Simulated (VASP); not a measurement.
# CdSe (Cadmoselite): optical spectrum, part 2 of 2

What does the band structure of CdSe (Cadmoselite) give for its optical response? The cell is of the wurtzite type, one of the forms listed for this formula. Left out of this account: 1 further run (dielectric: left out by a picked rule on small gaps (direct gap under 1 eV, or under 0.5 eV with spin-orbit coupling)). The start is a cell from a database of measured crystal structures.

VASP 6.6.1, plane waves and PAW; the level of theory is named at each step.

So far, gap on the k-mesh (eV): step 2 (ground state) 0.699; step 3 (spectrum) 0.701.

The database entry behind the starting cell differs from later determinations by our own check (inner coordinate of an old entry), so it need not match the best structure at ambient conditions.

**4. Spectrum at r2SCAN**

This step: r2SCAN; plane waves and PAW (Cd, Se) (VASP 6.6.1).

The spectrum is made again with r2SCAN.

INCAR reads:

```
SYSTEM = CdSe
PREC = Accurate
ENCUT = 400
EDIFF = 1E-07
NELM = 100
ISMEAR = 0
SIGMA = 0.05
LREAL = .FALSE.
ALGO = Normal
METAGGA = R2SCAN
LASPH = .TRUE.
NBANDS = 68
LWAVE = .FALSE.
LCHARG = .FALSE.
KPAR = 4
LOPTICS = .TRUE.
NEDOS = 2000
CSHIFT = 0.1
```

POSCAR reads:

```
CdSe
1.0
    4.3000000000      0.0000000000      0.0000000000
   -2.1500000000      3.7239092363      0.0000000000
    0.0000000000      0.0000000000      7.0200000000
Cd Se
2 2
Direct
    0.6666666667      0.3333333333      0.5000000000
    0.3333333333      0.6666666667      0.0000000000
    0.6666666667      0.3333333333      0.8850000000
    0.3333333333      0.6666666667      0.3850000000
```

KPOINTS reads:

```
Automatic mesh
0
Gamma
9 9 5
0 0 0
```

PAW data sets: Cd and Se (PBE family, release 64).

On the command line:

```console
$ mpirun -np 4 vasp_std
```

Log:

```text
[banner, memory and clock lines left out]
running    4 mpi-ranks, on    1 nodes
 distrk:  each k-point on    1 cores,    4 groups
 distr:  one band on    1 cores,    1 groups

 POSCAR found type information on POSCAR CdSe
 POSCAR found :  2 types and       4 ions
|                                                                             |
|               ----> ADVICE to this user running VASP <----                  |
|                                                                             |
|     You enforced a specific xc type in the INCAR file but a different       |
|     [... a line on the potential file left out ...]
|     I HOPE YOU KNOW WHAT YOU ARE DOING!                                     |
|                                                                             |

 LDA part: xc-table for (None), standard interpolation
 POSCAR, INCAR and KPOINTS ok, starting setup
 FFT: planning ... GRIDC
 FFT: planning ... GRID_SOFT
 FFT: planning ... GRID
 WAVECAR not read
 entering main loop
       N       E                     dE             d eps       ncg     rms          rms(c)
DAV:   1     0.204852655889E+03    0.20485E+03   -0.12236E+04  4896   0.396E+02
DAV:   2    -0.655683856483E+02   -0.27042E+03   -0.23898E+03  5632   0.146E+02
DAV:   3    -0.814470065912E+02   -0.15879E+02   -0.15683E+02  5740   0.389E+01
DAV:   4    -0.815299954281E+02   -0.82989E-01   -0.82965E-01  5616   0.292E+00
DAV:   5    -0.815303527247E+02   -0.35730E-03   -0.35728E-03  5604   0.161E-01    0.850E+00
DAV:   6    -0.718293931377E+02    0.97010E+01   -0.29221E+00  5156   0.112E+01    0.108E+01
DAV:   7    -0.717817064299E+02    0.47687E-01   -0.30284E-01  5608   0.186E+00    0.794E+00
DAV:   8    -0.717800730684E+02    0.16334E-02   -0.13323E-01  5308   0.160E+00    0.163E+00
DAV:   9    -0.717880795449E+02   -0.80065E-02   -0.14186E-02  5648   0.377E-01    0.320E-01
DAV:  10    -0.717886981040E+02   -0.61856E-03   -0.15648E-03  5296   0.199E-01    0.719E-02
DAV:  11    -0.717886959431E+02    0.21609E-05   -0.12651E-04  5724   0.599E-02    0.334E-02
DAV:  12    -0.717886970081E+02   -0.10650E-05   -0.12341E-05  5668   0.134E-02    0.242E-02
DAV:  13    -0.717887031827E+02   -0.61746E-05   -0.21495E-05  5260   0.222E-02    0.100E-02
DAV:  14    -0.717887032925E+02   -0.10977E-06   -0.69321E-07  5736   0.256E-03    0.584E-03
DAV:  15    -0.717887025771E+02    0.71546E-06   -0.11490E-07  5164   0.176E-03    0.319E-03
DAV:  16    -0.717887026156E+02   -0.38549E-07   -0.17598E-08  2868   0.503E-04
   1 F= -.71788703E+02 E0= -.71788703E+02  d E =-.206088E-11
 optical routines
 imaginary and real dielectric function
 direction            1
 direction            2
 direction            3
```

Run time: 2.4 min. Hardware: 4 MPI ranks of Intel Xeon Platinum 8259CL at 2.50GHz (Skylake/Cascade Lake), shared host; peak memory 1.4 GiB.

Parts of OUTCAR (step 4):

```text
 Found     36 irreducible k-points:

   NELECT =      36.0000    total number of electrons

 E-fermi :   0.8514

 k-point     1 :       0.0000    0.0000    0.0000
  band No.  band energies     occupation
    ...
     14      -0.0869      2.00000
     15      -0.0869      2.00000
     16       0.6271      2.00000
     17       0.6388      2.00000
     18       0.6388      2.00000
     19       1.8250      0.00000
     20       3.2265      0.00000
     21       7.0307      0.00000
     22       7.0307      0.00000
     23       7.3153      0.00000
    ...

 k-point     2 :       0.1111    0.0000    0.0000
  band No.  band energies     occupation
    ...
     14      -0.6515      2.00000
     15      -0.2521      2.00000
     16      -0.1545      2.00000
     17       0.5372      2.00000
     18       0.5442      2.00000
     19       2.5774      0.00000
     20       3.7777      0.00000
     21       6.6029      0.00000
     22       7.2537      0.00000
     23       7.4634      0.00000
    ...

  Total        1.5061922      1.5061922      0.0288479      0.0000000      0.0000000      0.0000000
  in kB       21.4677400     21.4677400      0.4111695      0.0000000      0.0000000      0.0000000
  external PRESSURE =      14.4488832 kB  Pullay stress =       0.0000000 kB

 POSITION                                       TOTAL-FORCE (eV/Angst)
 -----------------------------------------------------------------------------------
      2.15000      1.24130      3.51000        -0.000000     -0.000000      0.286678
     -0.00000      2.48261      0.00000         0.000000      0.000000      0.286678
      2.15000      1.24130      6.21270        -0.000000      0.000000     -0.286678
     -0.00000      2.48261      2.70270         0.000000     -0.000000     -0.286678
 -----------------------------------------------------------------------------------
    total drift:                               -0.000000      0.000000      0.007502

  FREE ENERGIE OF THE ION-ELECTRON SYSTEM (eV)
  ---------------------------------------------------
  free  energy   TOTEN  =       -71.7887026156 eV

  energy  without entropy=      -71.7887026156  energy(sigma->0) =      -71.78870262

[... 10 parts as in an earlier step ...]

[... 5 further parts left out ...]
```

The PAW data sets were made with PBE, which is usual practice but a small mismatch for other functionals.

Numbers from this step:

| Quantity | Value |
| --- | --- |
| free energy (TOTEN) | -71.7887 eV |
| Fermi energy | 0.8514 eV |
| pressure | 1.445 GPa |
| gap on the k-mesh | 1.186 eV |
| least direct gap on the k-mesh | 1.186 eV |

The imaginary dielectric function has structure finer than the step of the table below, so its rows give means over 1 eV, whole bins alone (the curve runs from 0 to 25.0 eV). Peaks (eV: height): xx 2.0: 2.64, 3.5: 4.47, 4.3: 7.30, 5.0: 9.71, 5.5: 7.62, 6.7: 8.71, 7.9: 6.96; zz 3.4: 3.63, 4.1: 8.27, 4.6: 11.1, 5.0: 9.70, 5.6: 5.70, 6.8: 8.66, 7.9: 6.52.

Absorption under the direct gap is the tail of the CSHIFT broadening, and fine structure depends on the mesh. Table of imaginary dielectric function by photon energy; means over each step:

```
photon energy (eV)     xx     zz
                 1  0.674  0.707
                 2   1.22   1.34
                 3   2.66   2.38
                 4   5.06   5.09
                 5   7.14   7.67
                 6   6.58   5.63
                 7   7.03   7.04
                 8   5.40   5.13
                 9   2.77   2.81
                10   1.87   2.03
                11   1.40   1.34
                12   1.16   1.08
                13  0.791  0.870
                14  0.784  0.773
                15  0.762  0.830
                16  0.648  0.642
                17  0.497  0.495
                18  0.499  0.463
                19  0.385  0.374
                20  0.424  0.431
                21  0.387  0.439
                22  0.376  0.425
                23  0.317  0.327
                24  0.276  0.279
```

Table of real dielectric function by photon energy:

```
photon energy (eV)       xx      zz
                 0     6.59    6.56
                 1     7.56    7.55
                 2     7.27    7.53
                 3     7.73    7.19
                 4     9.07    11.3
                 5     5.35    2.80
                 6     4.79    4.31
                 7    0.466  -0.895
                 8    -2.35  -0.939
                 9    -1.92   -1.66
                10    -1.24   -1.14
                11   -0.515  -0.749
                12   -0.568  -0.364
                13   -0.141  -0.226
                14  -0.0222   0.180
                15  0.00744  0.0122
                16    0.189   0.235
                17    0.226   0.203
                18    0.359   0.342
                19    0.362   0.434
                20    0.464   0.519
                21    0.492   0.508
                22    0.474   0.465
                23    0.497   0.478
                24    0.588   0.589
```

**5. Spectrum at LDA**

This step: LDA; plane waves and PAW (Cd, Se) (VASP 6.6.1).

The spectrum is made again with LDA.

Changes to INCAR since step 4:

```diff
@@ -9,4 +9,3 @@
 ALGO = Normal
-METAGGA = R2SCAN
-LASPH = .TRUE.
+GGA = CA
 NBANDS = 68
```

POSCAR is that of step 4.

KPOINTS is that of step 4.

On the command line:

```console
$ mpirun -np 4 vasp_std
```

Log:

```text
[banner, memory and clock lines left out]
running    4 mpi-ranks, on    1 nodes
 distrk:  each k-point on    1 cores,    4 groups
 distr:  one band on    1 cores,    1 groups

 POSCAR found type information on POSCAR CdSe
 POSCAR found :  2 types and       4 ions
 [... a notice as in an earlier step ...]

 LDA part: xc-table for (Slater(with rela. corr.)+CA(PZ))
 , standard interpolation
 POSCAR, INCAR and KPOINTS ok, starting setup
 FFT: planning ... GRIDC
 FFT: planning ... GRID_SOFT
 FFT: planning ... GRID
 WAVECAR not read
 entering main loop
       N       E                     dE             d eps       ncg     rms          rms(c)
DAV:   1     0.265478830563E+03    0.26548E+03   -0.11951E+04  4896   0.387E+02
DAV:   2     0.957774489774E+00   -0.26452E+03   -0.23335E+03  5632   0.142E+02
DAV:   3    -0.143621653343E+02   -0.15320E+02   -0.15127E+02  5736   0.376E+01
DAV:   4    -0.144407938725E+02   -0.78629E-01   -0.78605E-01  5624   0.281E+00
DAV:   5    -0.144410693992E+02   -0.27553E-03   -0.27552E-03  5604   0.142E-01    0.804E+00
DAV:   6    -0.136275352276E+02    0.81353E+00   -0.34218E-01  5856   0.540E+00    0.638E+00
DAV:   7    -0.135755136701E+02    0.52022E-01   -0.11892E-01  5680   0.104E+00    0.313E+00
DAV:   8    -0.135695183632E+02    0.59953E-02   -0.24376E-02  5456   0.709E-01    0.340E-01
DAV:   9    -0.135690730209E+02    0.44534E-03   -0.10188E-03  5816   0.182E-01    0.111E-01
DAV:  10    -0.135690381828E+02    0.34838E-04   -0.14854E-04  5420   0.355E-02    0.413E-02
DAV:  11    -0.135690436586E+02   -0.54757E-05   -0.10759E-05  5536   0.120E-02    0.787E-03
DAV:  12    -0.135690438753E+02   -0.21677E-06   -0.11611E-06  5608   0.368E-03    0.479E-03
DAV:  13    -0.135690439638E+02   -0.88503E-07   -0.12745E-07  5456   0.155E-03
   1 F= -.13569044E+02 E0= -.13569044E+02  d E =-.178885E-11
 optical routines
 imaginary and real dielectric function
 recalculating local potential from charge density
 direction            1
 direction            2
 direction            3
```

Run time: 36 s. Hardware: 4 MPI ranks; peak memory 1.4 GiB; 2.3 min of CPU time.

Parts of OUTCAR (step 5):

```text
   NELECT =      36.0000    total number of electrons

 E-fermi :   0.8536

 k-point     1 :       0.0000    0.0000    0.0000
  band No.  band energies     occupation
    ...
     14      -0.0948      2.00000
     15      -0.0948      2.00000
     16       0.6270      2.00000
     17       0.6402      2.00000
     18       0.6402      2.00000
     19       1.0966      0.00000
     20       2.5520      0.00000
     21       6.3647      0.00000
     22       6.3647      0.00000
     23       6.6225      0.00000
    ...

  Total       -0.7393030     -0.7393030     -1.9355938      0.0000000      0.0000000      0.0000000
  in kB      -10.5372765    -10.5372765    -27.5879961      0.0000000      0.0000000      0.0000000
  external PRESSURE =     -16.2208497 kB  Pullay stress =       0.0000000 kB

 POSITION                                       TOTAL-FORCE (eV/Angst)
 -----------------------------------------------------------------------------------
      2.15000      1.24130      3.51000         0.000000      0.000000      0.267199
     -0.00000      2.48261      0.00000        -0.000000      0.000000      0.267199
      2.15000      1.24130      6.21270         0.000000      0.000000     -0.267199
     -0.00000      2.48261      2.70270        -0.000000      0.000000     -0.267199
 -----------------------------------------------------------------------------------
    total drift:                               -0.000000     -0.000000      0.000076

  FREE ENERGIE OF THE ION-ELECTRON SYSTEM (eV)
  ---------------------------------------------------
  free  energy   TOTEN  =       -13.5690439638 eV

  energy  without entropy=      -13.5690439638  energy(sigma->0) =      -13.56904396

 plasma frequency squared (from intraband transitions) (eV^2)
  --------------------------------------------------------------------------------------
       0.000       0.000       0.000
       0.000       0.000       0.000
       0.000      -0.000       0.000

[... 9 parts as in an earlier step ...]

[... 7 further parts left out ...]
```

The PAW data sets were made with PBE, though LDA sets exist; this is a small mismatch.

Numbers from this step:

| Item | Value |
| --- | --- |
| free energy (TOTEN) | -13.57 eV |
| Fermi energy | 0.8536 eV |
| pressure | -1.622 GPa |
| gap on the k-mesh | 0.4564 eV |
| least direct gap on the k-mesh | 0.4564 eV |

The imaginary dielectric function has structure finer than the step of the table below, so its rows give means over 1 eV, whole bins alone (the curve runs from 0 to 25.0 eV). Peaks (eV: height): xx 0.4: 11.8, 1.4: 4.37, 2.9: 5.56, 3.7: 8.35, 4.4: 10.8, 4.9: 8.13, 6.1: 9.75; zz 0.5: 12.3, 3.5: 9.77, 4.0: 12.8, 4.4: 11.1, 4.9: 6.19, 6.1: 9.82, 7.4: 6.66.

Absorption under the direct gap is the tail of the CSHIFT broadening, and fine structure depends on the mesh. Table of imaginary dielectric function by photon energy; means over each step:

```
photon energy (eV)     xx     zz
                 1   2.50   2.86
                 2   2.41   2.23
                 3   4.93   4.26
                 4   7.92   9.82
                 5   6.78   5.25
                 6   8.19   8.25
                 7   6.56   5.81
                 8   3.71   3.74
                 9   2.14   2.28
                10   1.53   1.54
                11   1.32   1.24
                12  0.821  0.868
                13  0.810  0.778
                14  0.798  0.912
                15  0.672  0.671
                16  0.527  0.531
                17  0.507  0.479
                18  0.420  0.395
                19  0.434  0.435
                20  0.406  0.461
                21  0.415  0.466
                22  0.336  0.349
                23  0.302  0.297
                24  0.293  0.300
```

Real dielectric function against photon energy:

```
photon energy (eV)       xx       zz
                 0     13.6     13.6
                 1     7.46     7.36
                 2     8.75     8.75
                 3     6.83     7.15
                 4     5.85     4.59
                 5     1.54     1.90
                 6     2.07     2.69
                 7    -1.21   -0.785
                 8    -2.68    -2.10
                 9    -1.67    -1.29
                10   -0.878    -1.21
                11   -0.806   -0.784
                12   -0.337   -0.141
                13   -0.125   -0.136
                14  -0.0317  -2.8e-5
                15   0.0946    0.119
                16    0.121    0.111
                17    0.311    0.285
                18    0.312    0.399
                19    0.466    0.533
                20    0.518    0.582
                21    0.452    0.423
                22    0.470    0.444
                23    0.579    0.579
                24    0.518    0.541
```

**6. Results**

```
PBE, independent particles    : eps xx at zero frequency 8.93, centre of weight of eps2 xx, over the range kept, at 7.04 eV, mesh 9×9×5 (not shown to be converged at so small a direct gap)
r2SCAN, independent particles : eps xx at zero frequency 6.59, centre of weight of eps2 xx, over the range kept, at 7.77 eV, mesh 9×9×5
LDA, independent particles    : eps xx at zero frequency 13.6, centre of weight of eps2 xx, over the range kept, at 6.62 eV, mesh 9×9×5 (not shown to be converged at so small a direct gap)
```

**Reading.** Excitons and quasiparticle shifts are absent, so the onset can't be set against measurement and its shape can differ. Spin-orbit coupling is left out; with Cd and Se in the cell it can split or shift band edges, by an amount that depends on which atoms form them and isn't tested here. The atoms weren't relaxed and carry forces of up to 0.29 eV/Å at PBE in the first static run, so the numbers belong to the given coordinates, and a relaxation would change them.

[Lines on the potential files, build, host, timing and source positions are cut from VASP's logs without a mark.]

[Logs are printed without paths, hosts, clocks, repeated set-up lines and the standing remarks that a program may print on its own settings, such as how far it seeks lower states.]

[Hosts, paths, dates, database ids (printed as entryN), source tags and the programs' standing remarks are cut or masked in the printed files.]
